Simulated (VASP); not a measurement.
# CoPd (R-3m) in VASP: further runs, part 2 of 2

VASP 6.6.1. Earlier steps stand in the parts before.

## 3. Single point, PBEsol, collinear spin, ferromagnetic start

Input file INCAR:

```
ALGO = Normal ; EDIFF = 1E-6
ENCUT = 520 ; GGA = PS
ISIF = 2 ; ISMEAR = -1
ISPIN = 2 ; LASPH = True
LCHARG = False ; LMAXMIX = 4
LORBIT = 11 ; LREAL = False
LWAVE = False ; MAGMOM = 2.315 0.275
NBANDS = 20 ; NELM = 150
NUPDOWN = 2.59 ; PREC = Accurate
SIGMA = 0.1
```

Input file KPOINTS:

```
k-points
0
Gamma
  14 14 14
```

Input file POSCAR:

```
CoPd
1.0
    1.3459330638      0.7770748167      4.2939193827
   -1.3459330638      0.7770748167      4.2939193827
    0.0000000000     -1.5541496334      4.2939193827
Co Pd
1 1
Direct
    0.0000000000      0.0000000000      0.0000000000
    0.5000000000      0.5000000000      0.5000000000
```

Potentials or basis: VASP PAW PBE potentials, release 64 (Co, Pd).

Run with:

```sh
$ cat potpaw_PBE.64/Co/POTCAR potpaw_PBE.64/Pd/POTCAR > POTCAR
$ mpirun -np 1 vasp_std > vasp.out
```

OUTCAR:

```text
EDIFF = 1E-6
   ENCUT = 520
   GGA = PS
   ISIF = 2
   ISMEAR = -1
   ISPIN = 2
   LASPH = True
   LORBIT = 11
   LREAL = False
   NELM = 150
   NUPDOWN = 2.59
   PREC = Accurate

 ion  position               nearest neighbor table
   1  0.000  0.000  0.000-   2 2.65   2 2.65   2 2.65   2 2.65   2 2.65   2 2.65
   2  0.500  0.500  0.500-   1 2.65   1 2.65   1 2.65   1 2.65   1 2.65   1 2.65

  LATTYP: Found a trigonal (rhomboedric) cell.
 ALAT       =     4.5665221721
 COS(alpha) =     0.8262576152

  Lattice vectors:

 A1 = (   1.3459330638,   0.7770748167,   4.2939193827)
 A2 = (  -1.3459330638,   0.7770748167,   4.2939193827)
 A3 = (   0.0000000000,  -1.5541496334,   4.2939193827)

Analysis of symmetry for initial positions (statically):
=====================================================================
 Subroutine PRICEL returns:
 Original cell was already a primitive cell.

 Routine SETGRP: Setting up the symmetry group for a
 trigonal (rhombohedral) supercell.

 Subroutine GETGRP returns: Found 12 space group operations
 (whereof 12 operations were pure point group operations)
 out of a pool of 12 trial point group operations.

The static configuration has the point symmetry D_3d.

Analysis of symmetry for dynamics (positions and initial velocities):
=====================================================================
 Subroutine PRICEL returns:
 Original cell was already a primitive cell.

 Routine SETGRP: Setting up the symmetry group for a
 trigonal (rhombohedral) supercell.

 Subroutine GETGRP returns: Found 12 space group operations
 (whereof 12 operations were pure point group operations)
 out of a pool of 12 trial point group operations.

The dynamic configuration has the point symmetry D_3d.

Analysis of structural, dynamic, and magnetic symmetry:
=====================================================================
 Subroutine PRICEL returns:
 Original cell was already a primitive cell.

 Routine SETGRP: Setting up the symmetry group for a
[... 149 lines left out ...]
  ---------------------------------------------------
  free energy    TOTEN  =       -13.39076264 eV

  energy without entropy =      -13.31189175  energy(sigma->0) =      -13.35132720

 E-fermi :   9.3383     XC(G=0): -13.1669

 val. band max:       10.0651623806   @ k =  -0.4286   0.1429   0.1429
 cond. band min:       9.3414522385   @ k =  -0.3571  -0.3571   0.2143
 fundamental gap:     -0.7237101421
 Fermi energy:        10.0749818428

 spin component 1

 k-point     1 :       0.0000    0.0000    0.0000
  band No.  band energies     occupation
      1       1.3414      1.00000
      2       3.8075      1.00000
      3       5.9659      1.00000
      4       5.9659      1.00000
      5       6.4529      1.00000
      6       6.4529      1.00000
[... 541 lines left out ...]
     19      31.9491      0.00000
     20      32.1376      0.00000

 [... further k-points ...]

 spin component 2

 k-point     1 :       0.0000    0.0000    0.0000
  band No.  band energies     occupation
      1       1.4875      1.00000
      2       4.2379      1.00000
      3       6.4734      1.00000
      4       6.4734      1.00000
      5       7.6600      1.00000
      6       7.6600      1.00000
[... 541 lines left out ...]
     19      32.1210      0.00000
     20      32.3519      0.00000

 [... further k-points ...]

------------------------ aborting loop because EDIFF is reached ----------------------------------------

  FORCE on cell =-STRESS in cart. coord.  units (eV):
  Direction    XX          YY          ZZ          XY          YZ          ZX
  --------------------------------------------------------------------------------------
  -------------------------------------------------------------------------------------
  Total       -1.4696832     -1.4696832     -1.3490585      0.0000000      0.0000000     -0.0000000
  in kB      -87.3862064    -87.3862064    -80.2139545      0.0000000      0.0000000     -0.0000000
  external PRESSURE =     -84.9954558 kB  Pullay stress =       0.0000000 kB

 VOLUME and BASIS-vectors are now :
 -----------------------------------------------------------------------------
  energy-cutoff  :      520.00
  volume of cell :       26.95
      direct lattice vectors                 reciprocal lattice vectors
     1.345933064  0.777074817  4.293919383     0.371489499  0.214479562  0.077629155
    -1.345933064  0.777074817  4.293919383    -0.371489499  0.214479562  0.077629155
     0.000000000 -1.554149633  4.293919383     0.000000000 -0.428959125  0.077629155

 POSITION                                       TOTAL-FORCE (eV/Angst)
 -----------------------------------------------------------------------------------
      0.00000      0.00000      0.00000        -0.000000     -0.000000     -0.000000
      0.00000      0.00000      6.44088         0.000000      0.000000      0.000000
 -----------------------------------------------------------------------------------
    total drift:                                0.000000     -0.000000      0.000000

  FREE ENERGIE OF THE ION-ELECTRON SYSTEM (eV)
  ---------------------------------------------------
  free  energy   TOTEN  =       -13.3907626421 eV

  energy  without entropy=      -13.3118917485  energy(sigma->0) =      -13.35132720

 total charge

# of ion       s       p       d       tot
------------------------------------------
    1        0.428   0.397   7.128   7.952
    2        0.534   0.580   8.455   9.569
--------------------------------------------------
tot          0.962   0.977  15.583  17.521

 magnetization (x)

# of ion       s       p       d       tot
------------------------------------------
    1        0.007  -0.003   2.095   2.099
    2       -0.001  -0.014   0.500   0.485
--------------------------------------------------
tot          0.006  -0.017   2.595   2.584
```

Wall time 4.7 min (1 thread of Intel Xeon 6975P-C (Granite Rapids), shared host); peak memory 0.44 GiB.

What came out:

| Property | Result |
| --- | --- |
| Free energy | -13.3908 eV |
| Pressure | -8.5 GPa |
| Net moment | 2.59 μB per cell |
| Site moments | Co +2.10; Pd +0.48 μB |
| Valence electrons inside the program's atomic spheres | Co 7.95; Pd 9.57 |

Stress tensor (GPa, compression positive):
```
-8.74  0.00  0.00
 0.00 -8.74  0.00
 0.00  0.00 -8.02
```

Caveat: the cell stands under tension; the PAW data sets were made with another functional, which shifts forces and pressure a little; the total moment is fixed, so each spin has its own Fermi level and the state may be an excited one.

## 4. Single point, PBEsol, collinear spin, ferromagnetic start

Input file INCAR:

```
PREC     = Accurate       # precision mode
ENCUT    = 520            # plane-wave cutoff, eV
EDIFF    = 1E-6           # SCF threshold, eV
ISMEAR   = -1             # smearing method
SIGMA    = 0.1            # smearing width, eV
LREAL    = False          # projectors in reciprocal space
LASPH    = True           # aspherical terms in the spheres
NELM     = 150            # most SCF steps
ALGO     = Normal         # electronic algorithm
ISIF     = 2              # what is computed and relaxed
LWAVE    = False          # write WAVECAR
LCHARG   = True           # write CHGCAR
ISPIN    = 2              # spin polarisation
MAGMOM   = 2.601 0.309    # initial moments
LORBIT   = 11             # projections on sites
NUPDOWN  = 2.91           # fixed moment
LMAXMIX  = 4              # l up to which the mixer works
GGA      = PS             # functional
LELF     = True           # ELF
LVHAR    = True         
NBANDS   = 20             # bands
```

Input file KPOINTS:

```
Automatic mesh
0
Gamma
  14 14 14
```

POSCAR is that of step 3.

Run with:

```sh
$ cat potpaw_PBE.64/Co/POTCAR potpaw_PBE.64/Pd/POTCAR > POTCAR
$ mpirun -np 1 vasp_std > vasp.out
```

Run time: 9.6 min. Hardware: 1 thread of Intel Xeon Platinum 8259CL at 2.50GHz (Skylake/Cascade Lake), shared host; peak memory 0.43 GiB.

It converged, with:

- Free energy: -13.2175 eV
- Pressure: -6.7 GPa
- Net moment: 2.91 μB per cell
- Site moments: Co +2.23; Pd +0.64 μB
- Valence electrons inside the program's atomic spheres: Co 7.94; Pd 9.57

Stress tensor (GPa, compression positive):
```
-6.91  0.00  0.00
 0.00 -6.91  0.00
 0.00  0.00 -6.21
```

Caveat: the cell stands under tension; the PAW data sets were made with another functional, which shifts forces and pressure a little; the total moment is fixed, so each spin has its own Fermi level and the state may be an excited one.
